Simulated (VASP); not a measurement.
# Si (P6/mmm) in VASP: further runs

One crystal, Si, is run at these levels: PBEsol; tasks: single point.

All numbers are computed with VASP 6.6.1; they aren't measurements. Logs are shortened: lines on timing, memory, paths and dates and some standing lists are left out, and cuts for length are marked.

**1. The cell of the first run**

It takes space group P6/mmm (No. 191, hexagonal). Conventional cell: a = 2.542 Å, b = 2.542 Å, c = 2.392 Å, α = 90.00°, β = 90.00°, γ = 120.00°. Si (site symmetry 6/mmm) has 8 Si at 2.39 to 2.54 Å as nearest neighbours.

This isn't the form of Si at room conditions, which is diamond.

**2. Single point, PBEsol (strain -0.030 along x and y, -0.030 along z, atoms carried along)**

Input file INCAR:

```
PREC = Accurate ; ENCUT = 520
EDIFF = 1E-6 ; ISMEAR = 0
SIGMA = 0.15 ; LREAL = False
LASPH = True ; NELM = 80
ALGO = Normal ; ISIF = 2
LWAVE = False ; LCHARG = True
GGA = PS ; LELF = True
LVHAR = True ; NBANDS = 8
```

Input file KPOINTS:

```
regular mesh
0
Gamma
  21 21 20
```

Input file POSCAR:

```
Si
1.0
    2.5419265304      0.0000000000      0.0000000000
   -1.2709632652      2.2013729499      0.0000000000
    0.0000000000      0.0000000000      2.3923637583
Si
1
Direct
    0.0000000000      0.0000000000      0.0000000000
```

Potentials or basis: VASP PAW PBE potentials, release 64 (Si).

The run is started by

```
cat potpaw_PBE.64/Si/POTCAR > POTCAR
mpirun -np 1 vasp_std > vasp.out
```

OUTCAR:

```text
PREC = Accurate
   ENCUT = 520
   EDIFF = 1E-6
   ISMEAR = 0
   LREAL = False
   LASPH = True
   NELM = 80
   ISIF = 2
   GGA = PS

 ion  position               nearest neighbor table
   1  0.000  0.000  0.000-

  LATTYP: Found a hexagonal cell.
 ALAT       =     2.5419265304
 C/A-ratio  =     0.9411616464

  Lattice vectors:

 A1 = (   2.5419265304,   0.0000000000,   0.0000000000)
 A2 = (  -1.2709632652,   2.2013729499,   0.0000000000)
 A3 = (   0.0000000000,   0.0000000000,   2.3923637583)

Analysis of symmetry for initial positions (statically):
=====================================================================
 Subroutine PRICEL returns:
 Original cell was already a primitive cell.

 Routine SETGRP: Setting up the symmetry group for a
 hexagonal supercell.

 Subroutine GETGRP returns: Found 24 space group operations
 (whereof 24 operations were pure point group operations)
 out of a pool of 24 trial point group operations.

The static configuration has the point symmetry D_6h.

Analysis of symmetry for dynamics (positions and initial velocities):
=====================================================================
 Subroutine PRICEL returns:
 Original cell was already a primitive cell.

 Routine SETGRP: Setting up the symmetry group for a
 hexagonal supercell.

 Subroutine GETGRP returns: Found 24 space group operations
 (whereof 24 operations were pure point group operations)
 out of a pool of 24 trial point group operations.

The dynamic configuration has the point symmetry D_6h.

 Subroutine INISYM returns: Found 24 space group operations
 (whereof 24 operations are pure point group operations),
 and found     1 'primitive' translations

----------------------------------------------------------------------------------------

                                     Primitive cell

  volume of cell :      13.3870

  direct lattice vectors                    reciprocal lattice vectors
     2.541926530  0.000000000  0.000000000     0.393402401  0.227130982  0.000000000
    -1.270963265  2.201372950  0.000000000     0.000000000  0.454261964  0.000000000
     0.000000000  0.000000000  2.392363758     0.000000000  0.000000000  0.417996635

  length of vectors
     2.541926530  2.541926530  2.392363758     0.454261964  0.454261964  0.417996635

  position of ions in fractional coordinates (direct lattice)
     0.000000000  0.000000000  0.000000000

  ion indices of the primitive-cell ions
   primitive index   ion index
                 1           1

----------------------------------------------------------------------------------------

 KPOINTS: regular mesh

Automatic generation of k-mesh.
 Grid dimensions read from file:
 generate k-points for:   21   21   20

 Generating k-lattice:

  Cartesian coordinates                     Fractional coordinates (reciprocal lattice)
     0.018733448  0.010815761  0.000000000     0.047619048  0.000000000  0.000000000
     0.000000000  0.021631522  0.000000000     0.000000000  0.047619048  0.000000000
     0.000000000  0.000000000  0.020899832     0.000000000  0.000000000  0.050000000

  Length of vectors
     0.021631522  0.021631522  0.020899832

  Shift w.r.t. Gamma in fractional coordinates (k-lattice)
     0.000000000  0.000000000  0.000000000

 Subroutine IBZKPT returns following result:
 ===========================================

 Found    528 irreducible k-points:

 Following reciprocal coordinates:
            Coordinates               Weight
  0.000000  0.000000  0.000000      1.000000
  0.047619  0.000000  0.000000      6.000000
  0.095238  0.000000  0.000000      6.000000
  0.142857 -0.000000  0.000000      6.000000
  0.190476  0.000000  0.000000      6.000000
  0.238095 -0.000000  0.000000      6.000000
[... 16 lines left out ...]
  0.142857  0.095238  0.000000     12.000000
  0.190476  0.095238  0.000000     12.000000
 [... further k-points ...]
   k-points           NKPTS =    528   k-points in BZ     NKDIM =    528   number of bands    NBANDS=      8
   number of dos      NEDOS =    301   number of ions     NIONS =      1
   total plane-waves  NPLWV =   7200
   dimension x,y,z NGX =    20 NGY =   20 NGZ =   18
   dimension x,y,z NGXF=    40 NGYF=   40 NGZF=   36
   ions per type =               1
   NGX,Y,Z   is equivalent  to a cutoff of  13.08, 13.08, 12.51 a.u.
   NGXF,Y,Z  is equivalent  to a cutoff of  26.16, 26.16, 25.02 a.u.
 SYSTEM =  unknown system
   PREC   = accura    normal or accurate (medium, high low for compatibility)
   ISTART =      0    job   : 0-new  1-cont  2-samecut
   ICHARG =      2    charge: 1-file 2-atom 10-const
   ISPIN  =      1    spin polarized calculation?
   LNONCOLLINEAR =      F non collinear calculations
   LSORBIT =      F    spin-orbit coupling
   LASPH  =      T    aspherical Exc in radial PAW
   ENCUT  =  520.0 eV  38.22 Ry    6.18 a.u.   4.73  4.73  4.45*2*pi/ulx,y,z
   NELM   =     80;   NELMIN=  2; NELMDL= -5     # of ELM steps
   EDIFF  = 0.1E-05   stopping-criterion for ELM
   LREAL  =      F    real-space projection
   EDIFFG = 0.1E-04   stopping-criterion for IOM
   NSW    =      0    number of steps for IOM
   IBRION =     -1    ionic relax: 0-MD 1-quasi-New 2-CG
   NFREE  =      0    steps in history (QN), initial steepest desc. (CG)
   ISIF   =      2    stress and relaxation
   ISYM   =      2    0-nonsym 1-usesym 2-fastsym
   POTIM  = 0.5000    time-step for ionic-motion
   TEBEG  =    0.0;   TEEND  =   0.0 temperature during run
   PSTRESS=    0.0 pullay stress
   NELECT =       4.0000    total number of electrons
   NUPDOWN=      -1.0000    fix difference up-down
   EMIN   =  10.00;   EMAX   =-10.00  energy-range for DOS
   EFERMI =   0.00;   METHOD = LEGACY
   ISMEAR =     0;   SIGMA  =   0.15  broadening in eV -4-tet -1-fermi 0-gaus
   EFERMI_NEDOS =   21; number of points for ismear=-14 and -15
   IALGO  =     38    algorithm
   IMIX   =      4    mixing-type and parameters
     AMIX     =   0.40;   BMIX     =  1.00
     AMIX_MAG =   1.60;   BMIX_MAG =  1.00
  volume/ion in A,a.u.               =      13.39        90.34
  Fermi-wavevector in a.u.,A,eV,Ry     =   1.094461  2.068231 16.297663  1.197844
  Thomas-Fermi vector in A             =   2.230766
   LORBIT       =      0    0 simple, 1 ext, 2 COOP (PROOUT), +10 PAW based schemes
   GGA     = PS    functional components
   LHFCALC =     F    Hartree Fock is set to
   AEXX    =    0.0000 exact exchange contribution
   IVDW    =     0    specifies the selected vdW correction
   LEPSILON=     F    determine dielectric tensor
   LRPA    =     F    only Hartree local field effects (RPA)
 non-spin polarized calculation
 Gauss-broadening in eV      SIGMA  =   0.15
  energy-cutoff  :      520.00
  volume of cell :       13.39
 maximum number of plane-waves:       381
 NGX is ok and might be reduce to    20
   NGX =  9   NGY =  9   NGZ =  9

 number of electron       4.0000000 magnetization

 Free energy of the ion-electron system (eV)
  ---------------------------------------------------
  ext. energy  EPLUGINS =         0.00000000
  ---------------------------------------------------
  free energy    TOTEN  =        -5.49535512 eV

  energy without entropy =       -5.49088610  energy(sigma->0) =       -5.49312061

 E-fermi :  10.8782     XC(G=0): -11.5030

 val. band max:       10.8690952086   @ k =   0.3810   0.1905   0.2000
 cond. band min:      10.8810387919   @ k =   0.2857   0.0000   0.1500
 fundamental gap:      0.0119435833
 Fermi energy:        10.8781604563

 k-point     1 :       0.0000    0.0000    0.0000
  band No.  band energies     occupation
      1      -4.1126      2.00000
      2      18.4619      0.00000
      3      19.5258      0.00000
      4      22.2634      0.00000
      5      22.2634      0.00000
      6      23.5112      0.00000
      7      23.5112      0.00000
      8      29.0665      0.00000

 k-point     2 :       0.0476    0.0000    0.0000
  band No.  band energies     occupation
      1      -4.0448      2.00000
      2      18.2761      0.00000
      3      19.5824      0.00000
      4      21.4540      0.00000
      5      21.5733      0.00000
      6      23.7519      0.00000
      7      24.3178      0.00000
      8      29.8338      0.00000

 k-point     3 :       0.0952    0.0000    0.0000
  band No.  band energies     occupation
      1      -3.8414      2.00000
      2      17.5410      0.00000
      3      19.7522      0.00000
      4      20.2826      0.00000
      5      20.5979      0.00000
      6      23.9040      0.00000
      7      25.6418      0.00000
      8      31.5690      0.00000

 k-point     4 :       0.1429   -0.0000    0.0000
  band No.  band energies     occupation
      1      -3.5029      2.00000
      2      16.0894      0.00000
      3      19.5488      0.00000
      4      19.6937      0.00000
      5      20.0350      0.00000
      6      24.0089      0.00000
      7      27.1245      0.00000
      8      33.0264      0.00000

 k-point     5 :       0.1905    0.0000    0.0000
  band No.  band energies     occupation
      1      -3.0301      2.00000
      2      14.2680      0.00000
      3      18.8939      0.00000
      4      19.0863      0.00000
      5      20.4304      0.00000
      6      24.2252      0.00000
      7      28.7280      0.00000
      8      34.0139      0.00000

 k-point     6 :       0.2381   -0.0000    0.0000
  band No.  band energies     occupation
      1      -2.4242      2.00000
      2      12.3691      0.00000
      3      18.2059      0.00000
      4      18.6944      0.00000
      5      20.9375      0.00000
      6      24.6179      0.00000
      7      30.4366      0.00000
      8      33.5140      0.00000

 k-point     7 :       0.2857    0.0000    0.0000
  band No.  band energies     occupation
      1      -1.6864      2.00000
      2      10.5015      1.99962
      3      17.6316      0.00000
      4      18.3329      0.00000
      5      21.5547      0.00000
      6      25.1961      0.00000
      7      32.0073      0.00000
      8      32.2327      0.00000
[... 133 lines left out ...]
 k-point    20 :       0.4286    0.0476    0.0000
  band No.  band energies     occupation
      1       1.9469      2.00000
      2       4.7151      2.00000
      3      15.1423      0.00000
      4      18.9369      0.00000
      5      24.4893      0.00000
      6      27.3044      0.00000
      7      28.4216      0.00000
      8      31.3904      0.00000

 k-point    21 :       0.4762    0.0476    0.0000
  band No.  band energies     occupation
      1       3.0530      2.00000
      2       3.4903      2.00000
      3      15.0849      0.00000
      4      18.8927      0.00000
      5      25.0631      0.00000
      6      26.6310      0.00000
      7      29.1030      0.00000
      8      30.6313      0.00000

 k-point    22 :       0.0952    0.0952    0.0000
  band No.  band energies     occupation
      1      -3.3001      2.00000
      2      15.8469      0.00000
      3      17.1789      0.00000
      4      20.2045      0.00000
      5      21.0262      0.00000
      6      24.6332      0.00000
      7      26.8497      0.00000
      8      34.2464      0.00000

 k-point    23 :       0.1429    0.0952    0.0000
  band No.  band energies     occupation
      1      -2.8279      2.00000
      2      14.3553      0.00000
      3      15.9548      0.00000
      4      20.5996      0.00000
      5      21.2029      0.00000
      6      24.9013      0.00000
      7      27.8816      0.00000
      8      34.8101      0.00000

 k-point    24 :       0.1905    0.0952    0.0000
  band No.  band energies     occupation
      1      -2.2226      2.00000
      2      12.5314      0.00000
      3      15.1622      0.00000
      4      21.1061      0.00000
      5      21.2612      0.00000
      6      25.1656      0.00000
      7      29.2687      0.00000
      8      33.4735      0.00000

 [... further k-points ...]

------------------------ aborting loop because EDIFF is reached ----------------------------------------

  FORCE on cell =-STRESS in cart. coord.  units (eV):
  Direction    XX          YY          ZZ          XY          YZ          ZX
  --------------------------------------------------------------------------------------
  -------------------------------------------------------------------------------------
  Total        1.1830059      1.1830059      1.1966847      0.0000000      0.0000000      0.0000000
  in kB      141.5838250    141.5838250    143.2209301      0.0000000      0.0000000      0.0000000
  external PRESSURE =     142.1295267 kB  Pullay stress =       0.0000000 kB

 VOLUME and BASIS-vectors are now :
 -----------------------------------------------------------------------------
  energy-cutoff  :      520.00
  volume of cell :       13.39
      direct lattice vectors                 reciprocal lattice vectors
     2.541926530  0.000000000  0.000000000     0.393402401  0.227130982  0.000000000
    -1.270963265  2.201372950  0.000000000     0.000000000  0.454261964  0.000000000
     0.000000000  0.000000000  2.392363758     0.000000000  0.000000000  0.417996635

 POSITION                                       TOTAL-FORCE (eV/Angst)
 -----------------------------------------------------------------------------------
      0.00000      0.00000      0.00000         0.000000      0.000000      0.000000
 -----------------------------------------------------------------------------------
    total drift:                               -0.000000      0.000000      0.000000

  FREE ENERGIE OF THE ION-ELECTRON SYSTEM (eV)
  ---------------------------------------------------
  free  energy   TOTEN  =        -5.4953551179 eV

  energy  without entropy=       -5.4908861009  energy(sigma->0) =       -5.49312061
```

Run time: 26 s. Hardware: 1 thread of AMD EPYC 7R13 (Zen 3), shared host; peak memory 0.12 GiB.

What came out:

| Quantity | Value |
| --- | --- |
| Free energy | -5.4954 eV |
| Pressure | 14.2 GPa |
| Band gap on the k mesh | none (metal or under the smearing width) |

Caveat: the PAW data sets were made with another functional, which shifts forces and pressure a little.

**3. Single point, PBEsol (strain -0.030 along x and y, -0.015 along z, atoms carried along)**

Input file INCAR:

```
ALGO = Normal
EDIFF = 1E-6
ENCUT = 520
GGA = PS
ISIF = 2
ISMEAR = 0
LASPH = T
LCHARG = T
LELF = T
LREAL = F
LVHAR = T
LWAVE = F
NBANDS = 8
NELM = 60
PREC = Accurate
SIGMA = 0.15
```

Input file KPOINTS:

```
k-points
0
Gamma
  21 21 20
```

Changes to POSCAR since step 2:

```diff
@@ -4,3 +4,3 @@
    -1.2709632652      2.2013729499      0.0000000000
-    0.0000000000      0.0000000000      2.3923637583
+    0.0000000000      0.0000000000      2.4293590741
 Si
```

Potentials or basis: VASP PAW PBE potentials, release 64 (Si).

The run is started by

```
cat potpaw_PBE.64/Si/POTCAR > POTCAR
mpirun -np 1 vasp_std > vasp.out
```

It took 24 s on 1 thread of AMD EPYC 7R13 (Zen 3), shared host; peak memory 0.12 GiB.

The run converged. Its results:

- Free energy: -5.5097 eV
- Pressure: 11.4 GPa
- Band gap on the k mesh: none (metal or under the smearing width)

Stress tensor (GPa, compression positive):
```
13.15  0.00  0.00
 0.00 13.15  0.00
 0.00  0.00  7.98
```

Levels at points of the mesh, in eV from the Fermi level:
```
           k point  band 1  band 2  band 3  band 4  band 5  band 6
(0.00, 0.00, 0.00)  -14.85    7.40    8.03   11.53   11.53   12.74
(0.00, 0.00, 0.50)   -9.75   -7.80   15.39   15.39   15.54   15.54
```

Caveat: the PAW data sets were made with another functional, which shifts forces and pressure a little.

**4. Single point, PBEsol (strain -0.030 along x and y, +0.000 along z, atoms carried along)**

Input file INCAR:

```
ALGO = Normal
EDIFF = 1E-7
ENCUT = 520
GGA = PS
ISIF = 2
ISMEAR = 0
LASPH = True
LCHARG = True
LELF = True
LREAL = False
LVHAR = True
LWAVE = False
NBANDS = 8
NELM = 100
PREC = Accurate
SIGMA = 0.15
```

KPOINTS is that of step 3.

Changes to POSCAR since step 3:

```diff
@@ -4,3 +4,3 @@
    -1.2709632652      2.2013729499      0.0000000000
-    0.0000000000      0.0000000000      2.4293590741
+    0.0000000000      0.0000000000      2.4663543900
 Si
```

The run is started by

```
cat potpaw_PBE.64/Si/POTCAR > POTCAR
mpirun -np 1 vasp_std > vasp.out
```

Run time: 29 s. Hardware: 1 thread of AMD EPYC 7R13 (Zen 3), shared host; peak memory 0.13 GiB.

Results (log left out):

```yaml
Free_energy: -5.5163 eV
Pressure: 9.0 GPa
Band_gap_on_the_k_mesh: none (metal or under the smearing width)
```

Stress tensor (GPa, compression positive):
```
12.26  0.00  0.00
 0.00 12.26  0.00
 0.00  0.00  2.38
```

Levels at points of the mesh, in eV from the Fermi level:
```
           k point  band 1  band 2  band 3  band 4  band 5
(0.00, 0.00, 0.00)  -14.72    7.21    7.45   11.66   11.66
(0.00, 0.00, 0.50)   -9.89   -7.72   15.27   15.27   15.45
```

Caveat: the PAW data sets were made with another functional, which shifts forces and pressure a little.

**5. Summary**

```csv
cell,gap on the mesh (eV),pressure (GPa)
"strain -0.030 along x and y, -0.030 along z, atoms carried along",none,14.2
"strain -0.030 along x and y, -0.015 along z, atoms carried along",none,11.4
"strain -0.030 along x and y, +0.000 along z, atoms carried along",none,9.0
```

Alike in all rows: task single point; level PBEsol; potentials or basis VASP PAW PBE potentials, release 64 (Si); no spin polarisation; k mesh 21 × 21 × 20; cutoff (eV) 520; smearing gaussian 0.15 eV.

Caveats: the PAW data sets were made with another functional, which shifts forces and pressure a little.

Absolute energies hang on the potentials; compare differences alone.
